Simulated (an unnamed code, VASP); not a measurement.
# Cross-check of CO2 between VASP and the unnamed code

Aim: how closely do two programs agree when they are given the same cell, functional and k mesh? The cell is taken from a series of runs on this material, whose earlier steps may have relaxed, scaled, displaced or heated it; both programs get it as it stands.

Method: plane waves, with VASP 6.6.1 beside it; PBE, in the unnamed code.

### 1. Starting point

Symmetry: Pa-3, No. 205, cubic system. The conventional cell has a = 5.470 Å, b = 5.470 Å, c = 5.470 Å, α = 90.00°, β = 90.00°, γ = 90.00°. C has 2 O at 1.17 Å nearest. O has 1 C at 1.17 Å nearest. Farther neighbours and most contacts between anions are not listed.

Coordinates:

```cif
data_structure
_symmetry_space_group_name_H-M 'P 1'
_symmetry_Int_Tables_number 1
_cell_length_a 5.4696
_cell_length_b 5.4696
_cell_length_c 5.4696
_cell_angle_alpha 90.000
_cell_angle_beta 90.000
_cell_angle_gamma 90.000
_cell_volume 163.63
loop_
_atom_site_label
_atom_site_type_symbol
_atom_site_fract_x
_atom_site_fract_y
_atom_site_fract_z
_atom_site_occupancy
C1 C 0.00000 0.00000 0.00000 1
C2 C 0.50000 0.00000 0.50000 1
C3 C 0.50000 0.50000 0.00000 1
C4 C 0.00000 0.50000 0.50000 1
O5 O 0.12324 0.12324 0.12324 1
O6 O 0.37676 0.87676 0.62324 1
O7 O 0.62324 0.37676 0.87676 1
O8 O 0.87676 0.62324 0.37676 1
O9 O 0.87676 0.87676 0.87676 1
O10 O 0.62324 0.12324 0.37676 1
O11 O 0.37676 0.62324 0.12324 1
O12 O 0.12324 0.37676 0.62324 1
```

### 2. VASP: G0W0 gap, PBE

Quasiparticle shifts depend on high empty states and on the cores, so they are the hardest test of two PAW sets.

Lines of VASP's logs that name or quote its potential files are left out.

The run reads the wave functions of an earlier VASP run, which isn't shown here.

Input file INCAR:

```
SYSTEM = CO2
PREC = Accurate
ENCUT = 440
ISMEAR = 0
SIGMA = 0.01
LREAL = .FALSE.
GGA = PE
NBANDS = 656
ALGO = EVGW0
NELMGW = 1
ENCUTGW = 140
NOMEGA = 64
PRECFOCK = Fast
NBANDSGW = 40
LWAVE = .FALSE.
LCHARG = .FALSE.
```

Input file POSCAR:

```
CO2
1.0
    5.4695879136      0.0000000000      0.0000000000
    0.0000000000      5.4695879136      0.0000000000
    0.0000000000      0.0000000000      5.4695879136
C O
4 8
Direct
    0.0000000000      0.0000000000      0.0000000000
    0.5000000000      0.0000000000      0.5000000000
    0.5000000000      0.5000000000      0.0000000000
    0.0000000000      0.5000000000      0.5000000000
    0.1232437577      0.1232437577      0.1232437577
    0.3767562423      0.8767562423      0.6232437577
    0.6232437577      0.3767562423      0.8767562423
    0.8767562423      0.6232437577      0.3767562423
    0.8767562423      0.8767562423      0.8767562423
    0.6232437577      0.1232437577      0.3767562423
    0.3767562423      0.6232437577      0.1232437577
    0.1232437577      0.3767562423      0.6232437577
```

Input file KPOINTS:

```
Automatic mesh
0
Gamma
2 2 2
0 0 0
```

PAW data sets: C_GW and O_GW (PBE family, release 64).

On the command line:

```bash
export OMP_NUM_THREADS=3
mpirun -np 1 vasp_std
```

Numbers of over 12 decimals in the logs are rounded to 6 here.

Log:

```text
[banner, memory and clock lines left out]
running    1 mpi-ranks, on    1 nodes
 distrk:  each k-point on    1 cores,    1 groups
 distr:  one band on    1 cores,    1 groups
 Offloading initialized ...    1 GPUs detected
 POSCAR found type information on POSCAR C O
 POSCAR found :  2 types and      12 ions
|                                                                             |
|           W    W    AA    RRRRR   N    N  II  N    N   GGGG   !!!           |
|           W    W   A  A   R    R  NN   N  II  NN   N  G    G  !!!           |
|           W    W  A    A  R    R  N N  N  II  N N  N  G       !!!           |
|           W WW W  AAAAAA  RRRRR   N  N N  II  N  N N  G  GGG   !            |
|           WW  WW  A    A  R   R   N   NN  II  N   NN  G    G                |
|           W    W  A    A  R    R  N    N  II  N    N   GGGG   !!!           |
|                                                                             |
|     The default for ENCUTGWSOFT is different in this version of VASP.       |
|     please manually set ENCUTGWSOFT =140 in the INCAR file.                 |
|                                                                             |

 LDA part: xc-table for (Slater+PW92), standard interpolation
 found WAVECAR, reading the header
 POSCAR, INCAR and KPOINTS ok, starting setup
 FFT: planning ... GRIDC
 FFT: planning ... GRID_SOFT
 FFT: planning ... GRID
 reading WAVECAR
 the WAVECAR file was read successfully
 initial charge from wavefunction

 The Fermi energy was updated, please check that it is located mid-gap
 values below the HOMO (VB) or above the LUMO (CB) will cause erroneous energies
 E-fermi :   0.2611

 calculate exact exchange contribution
 the WAVEDER file was read successfully
energies w=
    0.000    0.000    0.614    0.000    1.227    0.000    1.838    0.000
    2.444    0.000    3.045    0.000    3.640    0.000    4.228    0.000
    4.808    0.000    5.381    0.000    5.946    0.000    6.503    0.000
    7.053    0.000    7.595    0.000    8.130    0.000    8.659    0.000
    9.183    0.000    9.702    0.000   10.217    0.000   10.729    0.000
   11.239    0.000   11.748    0.000   12.258    0.000   12.769    0.000
   13.283    0.000   13.801    0.000   14.324    0.000   14.854    0.000
   15.394    0.000   15.943    0.000   16.505    0.000   17.081    0.000
   17.674    0.000   18.286    0.000   18.920    0.000   19.579    0.000
   20.267    0.000   20.988    0.000   21.746    0.000   22.546    0.000
   23.396    0.000   24.301    0.000   25.270    0.000   26.313    0.000
   27.443    0.000   28.671    0.000   30.017    0.000   31.499    0.000
   33.145    0.000   34.986    0.000   37.063    0.000   39.426    0.000
   42.145    0.000   45.309    0.000   49.039    0.000   53.505    0.000
   58.949    0.000   65.733    0.000   74.412    0.000   85.903    0.000
  101.813    0.000  125.260    0.000  163.178    0.000  234.752    0.000
 responsefunction array rank=     624
 LDA part: xc-table for (Slater+PW92), standard interpolation

 allocating  64 responsefunctions rank=   624
 shmem allocating  64 responsefunctions rank=   624
 response function shared by NCSHMEM nodes    1
 Doing            64  frequencies on each core in blocks of            64
NQ=   1    0.0000    0.0000    0.0000,
|.........|.........|.........|.........|.........|.........|.........|.........
 performed        529000 updates of chi_q(r,r)
 total number of BLAS operations       1622.79 Gflops
NQ=   2    0.5000    0.0000    0.0000,
|.........|.........|.........|.........|.........|.........|.........|.........
 performed       1268000 updates of chi_q(r,r)
 total number of BLAS operations       3823.62 Gflops
NQ=   3    0.5000    0.5000    0.0000,
|.........|.........|.........|.........|.........|.........|.........|.........
 performed       2007000 updates of chi_q(r,r)
 total number of BLAS operations       6126.63 Gflops
NQ=   4    0.5000    0.5000    0.5000,
|.........|.........|.........|.........|.........|.........|.........|.........
 performed       2536000 updates of chi_q(r,r)
 total number of BLAS operations       7775.74 Gflops
 resolving degeneracies of screened two electron integrals

 calculate QP shifts <psi_nk| G(iteration)W_0 |psi_nk>: iteration 1
 entering main loop
```

Hardware: 1 × NVIDIA H100 80GB HBM3 (shared with other runs) with 1 MPI rank × 3 threads of AMD EPYC 7R13 (Zen 3), shared host.

From OUTCAR (step 2):

```text
ion  position               nearest neighbor table
   1  0.000  0.000  0.000-   5 1.17   9 1.17
   2  0.500  0.000  0.500-   6 1.17  10 1.17
   3  0.500  0.500  0.000-   7 1.17  11 1.17
   4  0.000  0.500  0.500-   8 1.17  12 1.17
   5  0.123  0.123  0.123-   1 1.17
   6  0.377  0.877  0.623-   2 1.17
   7  0.623  0.377  0.877-   3 1.17
   8  0.877  0.623  0.377-   4 1.17
   9  0.877  0.877  0.877-   1 1.17
  10  0.623  0.123  0.377-   2 1.17
  11  0.377  0.623  0.123-   3 1.17
  12  0.123  0.377  0.623-   4 1.17

  LATTYP: Found a simple cubic cell.
 ALAT       =     5.4695879136

 Subroutine GETGRP returns: Found 24 space group operations
 (whereof  6 operations were pure point group operations)

The static configuration has the point symmetry S_6 .
 The point group associated with its full space group is T_h .

 Found      4 irreducible k-points:

   k-points           NKPTS =      4   k-points in BZ     NKDIM =      8   number of bands    NBANDS=    656

   dimension x,y,z NGX =    40 NGY =   40 NGZ =   40
   dimension x,y,z NGXF=    80 NGYF=   80 NGZF=   80

   ENCUT  =  440.0 eV  32.34 Ry    5.69 a.u.   9.35  9.35  9.35*2*pi/ulx,y,z

   NELECT =      64.0000    total number of electrons

  energy-cutoff  :      440.00
  volume of cell :      163.63
      direct lattice vectors                 reciprocal lattice vectors
     5.469587914  0.000000000  0.000000000     0.182829130  0.000000000  0.000000000
     0.000000000  5.469587914  0.000000000     0.000000000  0.182829130  0.000000000
     0.000000000  0.000000000  5.469587914     0.000000000  0.000000000  0.182829130

 k-points in reciprocal lattice and weights: Automatic mesh
   0.00000000  0.00000000  0.00000000       0.125
   0.50000000  0.00000000  0.00000000       0.375
   0.50000000  0.50000000  0.00000000       0.375
   0.50000000  0.50000000  0.50000000       0.125

 E-fermi :   0.2611

 QP shifts <psi_nk| G(iteration)W_0 |psi_nk>: iteration 1
 for sc-GW calculations column KS-energies equals QP-energies in previous step
 and V_xc(KS)=  KS-energies - (<T + V_ion + V_H > + <T+V_H+V_ion>^1  + <V_x>^1)
 k-point   1 :       0.0000    0.0000    0.0000
  band No.  KS-energies  QP-energies   sigma(KS)   V_xc(KS)     V^pw_x(r,r')   Z            occupation Imag(sigma)
    ...
     29      -3.3977      -5.5308     -21.9870     -19.3609     -24.7656       0.8123       2.0000       0.0444
     30      -3.3977      -5.5308     -21.9870     -19.3609     -24.7656       0.8123       2.0000       0.0444
     31      -3.1651      -5.2380     -22.3145     -19.7608     -25.0821       0.8117       2.0000       0.0447
     32      -3.1651      -5.2380     -22.3145     -19.7608     -25.0821       0.8117       2.0000       0.0447
     33       3.6872       5.2149      -8.7491     -10.5048      -5.6437       0.8701       0.0000      -0.0490
     34       4.7555       7.7365     -12.6691     -16.2490      -9.9291       0.8327       0.0000      -0.0555
     35       4.7555       7.7365     -12.6691     -16.2490      -9.9291       0.8327       0.0000      -0.0555
     36       4.7555       7.7365     -12.6691     -16.2490      -9.9291       0.8327       0.0000      -0.0555
    ...

 k-point   2 :       0.5000    0.0000    0.0000
  band No.  KS-energies  QP-energies   sigma(KS)   V_xc(KS)     V^pw_x(r,r')   Z            occupation Imag(sigma)
    ...
     29      -3.5190      -5.6749     -21.8509     -19.1937     -24.6452       0.8114       2.0000       0.0447
     30      -3.5190      -5.6749     -21.8509     -19.1937     -24.6452       0.8114       2.0000       0.0447
     31      -3.2499      -5.3417     -22.2187     -19.6432     -24.9950       0.8122       2.0000       0.0447
     32      -3.2499      -5.3417     -22.2187     -19.6432     -24.9950       0.8122       2.0000       0.0447
     33       4.6907       7.5518     -12.1338     -15.5483      -9.2969       0.8379       0.0000      -0.0555
     34       4.6907       7.5518     -12.1338     -15.5483      -9.2969       0.8379       0.0000      -0.0555
     35       4.9556       7.8242     -12.1099     -15.5355      -9.1640       0.8374       0.0000      -0.0573
     36       4.9556       7.8242     -12.1099     -15.5355      -9.1640       0.8374       0.0000      -0.0573
    ...

 k-point   3 :       0.5000    0.5000    0.0000
  band No.  KS-energies  QP-energies   sigma(KS)   V_xc(KS)     V^pw_x(r,r')   Z            occupation Imag(sigma)
    ...
     29      -3.4849      -5.6336     -21.8972     -19.2517     -24.6929       0.8122       2.0000       0.0449
     30      -3.4849      -5.6336     -21.8972     -19.2517     -24.6929       0.8122       2.0000       0.0449
     31      -3.4849      -5.6336     -21.8972     -19.2517     -24.6929       0.8122       2.0000       0.0449
     32      -3.4849      -5.6336     -21.8972     -19.2517     -24.6929       0.8122       2.0000       0.0449
     33       4.6898       7.5184     -12.0581     -15.4287      -9.2206       0.8392       0.0000      -0.0551
     34       4.6898       7.5184     -12.0581     -15.4287      -9.2206       0.8392       0.0000      -0.0551
     35       4.6898       7.5184     -12.0581     -15.4287      -9.2206       0.8392       0.0000      -0.0551
     36       4.6898       7.5184     -12.0581     -15.4287      -9.2206       0.8392       0.0000      -0.0551
    ...

 k-point   4 :       0.5000    0.5000    0.5000
  band No.  KS-energies  QP-energies   sigma(KS)   V_xc(KS)     V^pw_x(r,r')   Z            occupation Imag(sigma)
    ...
     29      -3.5390      -5.7038     -21.7388     -19.0714     -24.5176       0.8116       2.0000       0.0444
     30      -3.5390      -5.7038     -21.7388     -19.0714     -24.5176       0.8116       2.0000       0.0444
     31      -3.5390      -5.7038     -21.7388     -19.0714     -24.5176       0.8116       2.0000       0.0444
     32      -3.5390      -5.7038     -21.7388     -19.0714     -24.5176       0.8116       2.0000       0.0444
     33       4.6786       7.6430     -12.5706     -16.1176      -9.8393       0.8358       0.0000      -0.0549
     34       4.6786       7.6430     -12.5706     -16.1176      -9.8393       0.8358       0.0000      -0.0549
     35       4.6786       7.6430     -12.5706     -16.1176      -9.8393       0.8358       0.0000      -0.0549
     36       4.6786       7.6430     -12.5706     -16.1176      -9.8393       0.8358       0.0000      -0.0549
    ...
```

[end of part 1 of 2]

[Lines on the potential files, build, host, timing and source positions are cut from VASP's logs without a mark.]

[Logs are printed without paths, hosts, clocks, repeated set-up lines and the standing remarks that a program may print on its own settings, such as how far it seeks lower states.]

[Hosts, paths, dates, database ids (printed as entryN), source tags and the programs' standing remarks are cut or masked in the printed files.]

[VASP runs that did not converge can be left out without a line of their own.]
